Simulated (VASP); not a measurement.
# CaP2Ru2 (I4/mmm) in VASP: single point with r2SCAN+rVV10

Aim: the single point of CaP2Ru2 with r2SCAN+rVV10.

All numbers are computed with VASP 6.6.1; they aren't measurements. Logs are shortened: lines on timing, memory, paths and dates and some standing lists are left out, and cuts for length are marked.

## 1. The cell of the first run

Symmetry: I4/mmm, No. 139, tetragonal system. The conventional cell has a = 4.047 Å, b = 4.047 Å, c = 9.927 Å, α = 90.00°, β = 90.00°, γ = 90.00°. Ca (site symmetry 4/mmm) has 10 P at 3.16 to 3.62 Å and 8 Ru at 3.20 Å and 4 Ca at 4.05 Å within 4.2 Å. P (site symmetry 4mm) has 4 Ru at 2.32 Å and 1 P at 2.69 Å and 4 Ca at 3.16 Å within 3.2 Å. Within 3.3 Å of Ru (site symmetry -4m2) lie 4 P at 2.32 Å and 4 Ru at 2.86 Å and 4 Ca at 3.20 Å.

## 2. Single point, r2SCAN+rVV10

Contents of POSCAR:

```
CaP2Ru2
1.0
   -2.0232976856      2.0232976856      4.9636705479
    2.0232976856     -2.0232976856      4.9636705479
    2.0232976856      2.0232976856     -4.9636705479
Ca P Ru
1 2 2
Direct
    0.0000000000      0.0000000000      0.0000000000
    0.6357114000      0.6357114000      0.0000000000
    0.3642886000      0.3642886000      0.0000000000
    0.7500000000      0.2500000000      0.5000000000
    0.2500000000      0.7500000000      0.5000000000
```

Contents of INCAR.step1:

```
SYSTEM = CaP2Ru2
ALGO     = Normal         ! electronic algorithm
EDIFF    = 1E-5           ! SCF threshold, eV
ENCUT    = 550            ! plane-wave cutoff, eV
GGA      = PE             ! functional
GGA_COMPAT= .FALSE.      
ISMEAR   = 0              ! smearing method
LASPH    = .TRUE.         ! aspherical terms in the spheres
LCHARG   = .FALSE.        ! write CHGCAR
LREAL    = .FALSE.        ! projectors in reciprocal space
LWAVE    = .TRUE.         ! write WAVECAR
NBANDS   = 32             ! bands
NELM     = 120            ! most SCF steps
PREC     = Accurate       ! precision mode
SIGMA    = 0.1            ! smearing width, eV
```

Contents of INCAR.step2:

```
SYSTEM = CaP2Ru2
ALGO     = Normal         ! electronic algorithm
BPARAM   = 11.95        
CPARAM   = 0.0093       
EDIFF    = 1E-6           ! SCF threshold, eV
ENCUT    = 550            ! plane-wave cutoff, eV
GGA_COMPAT= .FALSE.      
ISIF     = 2              ! what is computed and relaxed
ISMEAR   = 0              ! smearing method
ISTART   = 1            
IVDW_NL  = 2            
LASPH    = .TRUE.         ! aspherical terms in the spheres
LCHARG   = .FALSE.        ! write CHGCAR
LMIXTAU  = .TRUE.       
LREAL    = .FALSE.        ! projectors in reciprocal space
LUSE_VDW = .TRUE.       
LWAVE    = .FALSE.        ! write WAVECAR
METAGGA  = R2SCAN         ! meta-GGA
NBANDS   = 32             ! bands
NELM     = 120            ! most SCF steps
PREC     = Accurate       ! precision mode
SIGMA    = 0.1            ! smearing width, eV
```

Contents of KPOINTS:

```
k-points
0
G
  6 6 6
  0 0 0
```

Potentials or basis: VASP PAW PBE potentials, release 64 (Ca_sv, P, Ru_pv).

Run with:

```console
$ cat potpaw_PBE.64/Ca_sv/POTCAR potpaw_PBE.64/P/POTCAR potpaw_PBE.64/Ru_pv/POTCAR > POTCAR
$ cp INCAR.step1 INCAR
$ mpirun -np 1 vasp_std > vasp.out
$ cp INCAR.step2 INCAR
$ mpirun -np 1 vasp_std > vasp.out
```

OUTCAR:

```text
SYSTEM = CaP2Ru2
   BPARAM = 11.95
   EDIFF = 1E-6
   ENCUT = 550
   ISIF = 2
   ISMEAR = 0
   ISTART = 1
   IVDW_NL = 2
   LASPH = .TRUE.
   LREAL = .FALSE.
   METAGGA = R2SCAN
   NELM = 120
   PREC = Accurate

 ion  position               nearest neighbor table
   1  0.000  0.000  0.000-   4 3.20   5 3.20   4 3.20   5 3.20   4 3.20   5 3.20   4 3.20   5 3.20

   2  0.636  0.636  0.000-   4 2.32   5 2.32   5 2.32   4 2.32   3 2.69
   3  0.364  0.364  0.000-   4 2.32   5 2.32   5 2.32   4 2.32   2 2.69
   4  0.750  0.250  0.500-   2 2.32   3 2.32   3 2.32   2 2.32   5 2.86   5 2.86   5 2.86   5 2.86
                             1 3.20   1 3.20   1 3.20   1 3.20
   5  0.250  0.750  0.500-   2 2.32   3 2.32   3 2.32   2 2.32   4 2.86   4 2.86   4 2.86   4 2.86
                             1 3.20   1 3.20   1 3.20   1 3.20

  LATTYP: Found a body centered tetragonal cell.
 ALAT       =     4.0465953712
 C/A-ratio  =     2.4532576611

  Lattice vectors:

 A1 = (  -2.0232976856,   2.0232976856,   4.9636705479)
 A2 = (   2.0232976856,  -2.0232976856,   4.9636705479)
 A3 = (   2.0232976856,   2.0232976856,  -4.9636705479)

Analysis of symmetry for initial positions (statically):
=====================================================================
 Subroutine PRICEL returns:
 Original cell was already a primitive cell.

 Routine SETGRP: Setting up the symmetry group for a
 body centered tetragonal supercell.

 Subroutine GETGRP returns: Found 16 space group operations
 (whereof 16 operations were pure point group operations)
 out of a pool of 16 trial point group operations.

The static configuration has the point symmetry D_4h.

Analysis of symmetry for dynamics (positions and initial velocities):
=====================================================================
 Subroutine PRICEL returns:
 Original cell was already a primitive cell.

 Routine SETGRP: Setting up the symmetry group for a
 body centered tetragonal supercell.

 Subroutine GETGRP returns: Found 16 space group operations
 (whereof 16 operations were pure point group operations)
 out of a pool of 16 trial point group operations.

The dynamic configuration has the point symmetry D_4h.

 Subroutine INISYM returns: Found 16 space group operations
 (whereof 16 operations are pure point group operations),
 and found     1 'primitive' translations

----------------------------------------------------------------------------------------

                                     Primitive cell

  volume of cell :      81.2798

  direct lattice vectors                    reciprocal lattice vectors
    -2.023297686  2.023297686  4.963670548     0.000000000  0.247121323  0.100731907
     2.023297686 -2.023297686  4.963670548     0.247121323  0.000000000  0.100731907
     2.023297686  2.023297686 -4.963670548     0.247121323  0.247121323  0.000000000

  length of vectors
     5.729353572  5.729353572  5.729353572     0.266863008  0.266863008  0.349482326

  position of ions in fractional coordinates (direct lattice)
     0.000000000  0.000000000  0.000000000
     0.635711400  0.635711400  0.000000000
     0.364288600  0.364288600  0.000000000
     0.750000000  0.250000000  0.500000000
     0.250000000  0.750000000  0.500000000

  ion indices of the primitive-cell ions
   primitive index   ion index
                 1           1
                 2           2
                 3           3
                 4           4
                 5           5

----------------------------------------------------------------------------------------

 KPOINTS: k-points

Automatic generation of k-mesh.
 Grid dimensions read from file:
 generate k-points for:    6    6    6

 Generating k-lattice:

  Cartesian coordinates                     Fractional coordinates (reciprocal lattice)
     0.000000000  0.041186887  0.016788651     0.166666667  0.000000000  0.000000000
     0.041186887  0.000000000  0.016788651     0.000000000  0.166666667  0.000000000
     0.041186887  0.041186887  0.000000000     0.000000000  0.000000000  0.166666667

  Length of vectors
     0.044477168  0.044477168  0.058247054

  Shift w.r.t. Gamma in fractional coordinates (k-lattice)
     0.000000000  0.000000000  0.000000000

 Subroutine IBZKPT returns following result:
 ===========================================

 Found     30 irreducible k-points:

 Following reciprocal coordinates:
            Coordinates               Weight
  0.000000  0.000000  0.000000      1.000000
  0.166667 -0.000000  0.000000      8.000000
  0.333333  0.000000 -0.000000      8.000000
  0.500000  0.000000 -0.000000      4.000000
  0.166667  0.166667  0.000000      8.000000
  0.333333  0.166667 -0.000000     16.000000
[... 16 lines left out ...]
 -0.333333 -0.333333  0.166667      8.000000
 -0.166667 -0.333333  0.166667      8.000000
 [... further k-points ...]
   k-points           NKPTS =     30   k-points in BZ     NKDIM =     30   number of bands    NBANDS=     32
   number of dos      NEDOS =    301   number of ions     NIONS =      5
   total plane-waves  NPLWV = 110592
   dimension x,y,z NGX =    48 NGY =   48 NGZ =   48
   dimension x,y,z NGXF=    96 NGYF=   96 NGZF=   96
   ions per type =               1   2   2
   NGX,Y,Z   is equivalent  to a cutoff of  13.93, 13.93, 13.93 a.u.
   NGXF,Y,Z  is equivalent  to a cutoff of  27.86, 27.86, 27.86 a.u.
 SYSTEM =  CaP2Ru2
   PREC   = accura    normal or accurate (medium, high low for compatibility)
   ISTART =      1    job   : 0-new  1-cont  2-samecut
   ICHARG =      0    charge: 1-file 2-atom 10-const
   ISPIN  =      1    spin polarized calculation?
   LNONCOLLINEAR =      F non collinear calculations
   LSORBIT =      F    spin-orbit coupling
   LASPH  =      T    aspherical Exc in radial PAW
   ENCUT  =  550.0 eV  40.42 Ry    6.36 a.u.  10.96 10.96 10.96*2*pi/ulx,y,z
   NELM   =    120;   NELMIN=  2; NELMDL=  0     # of ELM steps
   EDIFF  = 0.1E-05   stopping-criterion for ELM
   LREAL  =      F    real-space projection
   EDIFFG = 0.1E-04   stopping-criterion for IOM
   NSW    =      0    number of steps for IOM
   IBRION =     -1    ionic relax: 0-MD 1-quasi-New 2-CG
   NFREE  =      0    steps in history (QN), initial steepest desc. (CG)
   ISIF   =      2    stress and relaxation
   ISYM   =      2    0-nonsym 1-usesym 2-fastsym
   POTIM  = 0.5000    time-step for ionic-motion
   TEBEG  =    0.0;   TEEND  =   0.0 temperature during run
   PSTRESS=    0.0 pullay stress
   NELECT =      48.0000    total number of electrons
   NUPDOWN=      -1.0000    fix difference up-down
   EMIN   =  10.00;   EMAX   =-10.00  energy-range for DOS
   EFERMI =   0.00;   METHOD = LEGACY
   ISMEAR =     0;   SIGMA  =   0.10  broadening in eV -4-tet -1-fermi 0-gaus
   EFERMI_NEDOS =   21; number of points for ismear=-14 and -15
   IALGO  =     38    algorithm
   IMIX   =      4    mixing-type and parameters
     AMIX     =   0.40;   BMIX     =  1.00
     AMIX_MAG =   1.60;   BMIX_MAG =  1.00
  volume/ion in A,a.u.               =      16.26       109.70
  Fermi-wavevector in a.u.,A,eV,Ry     =   1.373497  2.595533 25.667312  1.886494
  Thomas-Fermi vector in A             =   2.499009
   LORBIT       =      0    0 simple, 1 ext, 2 COOP (PROOUT), +10 PAW based schemes
   METAGGA = R2SCAN    functional components
   LHFCALC =     F    Hartree Fock is set to
   AEXX    =    0.0000 exact exchange contribution
   IVDW_NL    =     2    kernel type
   BPARAM     =11.9500
   IVDW    =     0    specifies the selected vdW correction
   LEPSILON=     F    determine dielectric tensor
   LRPA    =     F    only Hartree local field effects (RPA)
 non-spin polarized calculation
 Gauss-broadening in eV      SIGMA  =   0.10
  energy-cutoff  :      550.00
  volume of cell :       81.28
 maximum number of plane-waves:      2400
 NGX is ok and might be reduce to    48
   NGX = 21   NGY = 21   NGZ = 21

 number of electron      48.0000005 magnetization

 Free energy of the ion-electron system (eV)
  ---------------------------------------------------
  ext. energy  EPLUGINS =         0.00000000
  ---------------------------------------------------
  free energy    TOTEN  =       -80.01346338 eV

  energy without entropy =      -80.00716284  energy(sigma->0) =      -80.01031311

 E-fermi :   8.9907     XC(G=0): -12.4194

 val. band max:        8.9609149935   @ k =  -0.3333   0.3333   0.1667
 cond. band min:       9.0074162183   @ k =  -0.1667   0.5000   0.1667
 fundamental gap:      0.0465012248
 Fermi energy:         8.9907006873

 k-point     1 :       0.0000    0.0000    0.0000
  band No.  band energies     occupation
      1     -35.3412      2.00000
      2     -35.3412      2.00000
      3     -35.0254      2.00000
      4     -35.0254      2.00000
      5     -34.9666      2.00000
      6     -34.8830      2.00000
[... 24 lines left out ...]
     31      13.6614      0.00000
     32      14.8476      0.00000

 k-point     2 :       0.1667   -0.0000    0.0000
  band No.  band energies     occupation
      1     -35.3230      2.00000
      2     -35.3204      2.00000
      3     -35.0499      2.00000
      4     -35.0469      2.00000
      5     -34.9610      2.00000
      6     -34.8883      2.00000
[... 24 lines left out ...]
     31      14.0430      0.00000
     32      14.1730      0.00000

 k-point     3 :       0.3333    0.0000   -0.0000
  band No.  band energies     occupation
      1     -35.2714      2.00000
      2     -35.2632      2.00000
      3     -35.1140      2.00000
      4     -35.1054      2.00000
      5     -34.9455      2.00000
      6     -34.9033      2.00000
[... 24 lines left out ...]
     31      13.8481      0.00000
     32      13.9011      0.00000

 k-point     4 :       0.5000    0.0000   -0.0000
  band No.  band energies     occupation
      1     -35.1961      2.00000
      2     -35.1956      2.00000
      3     -35.1846      2.00000
      4     -35.1846      2.00000
      5     -34.9248      2.00000
      6     -34.9237      2.00000
[... 24 lines left out ...]
     31      13.8357      0.00000
     32      13.8890      0.00000

 k-point     5 :       0.1667    0.1667    0.0000
  band No.  band energies     occupation
      1     -35.3548      2.00000
      2     -35.2549      2.00000
      3     -35.1197      2.00000
      4     -35.0167      2.00000
      5     -34.9565      2.00000
      6     -34.8928      2.00000
[... 584 lines left out ...]
     31      13.3994      0.00000
     32      14.0182      0.00000

 k-point    22 :      -0.1667    0.5000    0.1667
  band No.  band energies     occupation
      1     -35.2716      2.00000
      2     -35.2633      2.00000
      3     -35.1138      2.00000
      4     -35.1054      2.00000
      5     -34.9470      2.00000
      6     -34.9030      2.00000
[... 24 lines left out ...]
     31      13.1874      0.00000
     32      13.7682      0.00000

 k-point    23 :      -0.3333   -0.3333    0.1667
  band No.  band energies     occupation
      1     -35.3549      2.00000
      2     -35.2549      2.00000
      3     -35.1195      2.00000
      4     -35.0167      2.00000
      5     -34.9583      2.00000
      6     -34.8927      2.00000
[... 24 lines left out ...]
     31      13.3806      0.00000
     32      13.9224      0.00000

 k-point    24 :      -0.1667   -0.3333    0.1667
  band No.  band energies     occupation
      1     -35.3231      2.00000
      2     -35.3204      2.00000
      3     -35.0498      2.00000
      4     -35.0469      2.00000
      5     -34.9628      2.00000
      6     -34.8882      2.00000
[... 24 lines left out ...]
     31      13.7009      0.00000
     32      13.8689      0.00000

 [... further k-points ...]

------------------------ aborting loop because EDIFF is reached ----------------------------------------

  FORCE on cell =-STRESS in cart. coord.  units (eV):
  Direction    XX          YY          ZZ          XY          YZ          ZX
  --------------------------------------------------------------------------------------
  -------------------------------------------------------------------------------------
  Total       -0.5996237     -0.5996237     -0.4424724      0.0000000      0.0000000      0.0000000
  in kB      -11.8197108    -11.8197108     -8.7219626      0.0000000      0.0000000      0.0000000
  external PRESSURE =     -10.7871281 kB  Pullay stress =       0.0000000 kB

 VOLUME and BASIS-vectors are now :
 -----------------------------------------------------------------------------
  energy-cutoff  :      550.00
  volume of cell :       81.28
      direct lattice vectors                 reciprocal lattice vectors
    -2.023297686  2.023297686  4.963670548     0.000000000  0.247121323  0.100731907
     2.023297686 -2.023297686  4.963670548     0.247121323  0.000000000  0.100731907
     2.023297686  2.023297686 -4.963670548     0.247121323  0.247121323  0.000000000

 POSITION                                       TOTAL-FORCE (eV/Angst)
 -----------------------------------------------------------------------------------
      0.00000      0.00000      0.00000         0.000000      0.000000     -0.000000
      0.00000      0.00000      6.31092        -0.000000     -0.000000     -0.036373
      0.00000      0.00000      3.61642         0.000000      0.000000      0.036373
     -0.00000      2.02330      2.48184         0.000000      0.000000      0.000000
      2.02330     -0.00000      2.48184         0.000000      0.000000      0.000000
 -----------------------------------------------------------------------------------
    total drift:                                0.000000     -0.000000      0.000000

  FREE ENERGIE OF THE ION-ELECTRON SYSTEM (eV)
  ---------------------------------------------------
  free  energy   TOTEN  =       -80.0134633761 eV

  energy  without entropy=      -80.0071628390  energy(sigma->0) =      -80.01031311
```

Run time: 19 min. Hardware: 1 thread of Intel Xeon 8259CL, shared host; peak memory 0.79 GiB.

What came out:

```
Free energy            : -80.0135 eV
Pressure               : -1.1 GPa
Largest force          : 0.036 eV/Å
Band gap on the k mesh : zero (bands 24 and 25 overlap by 2.38 eV)
```

Forces on the atoms (eV/Å):
```
Ca   0.000  0.000  0.000
P    0.000  0.000 -0.036
P    0.000  0.000  0.036
Ru   0.000  0.000  0.000
Ru   0.000  0.000  0.000
```

Stress tensor (GPa, compression positive):
```
-1.18  0.00  0.00
 0.00 -1.18  0.00
 0.00  0.00 -0.87
```

Caveat: the PAW data sets were made with another functional, which shifts forces and pressure a little.

The gap in the log of VASP goes by the Fermi energy; the results here count the filled bands.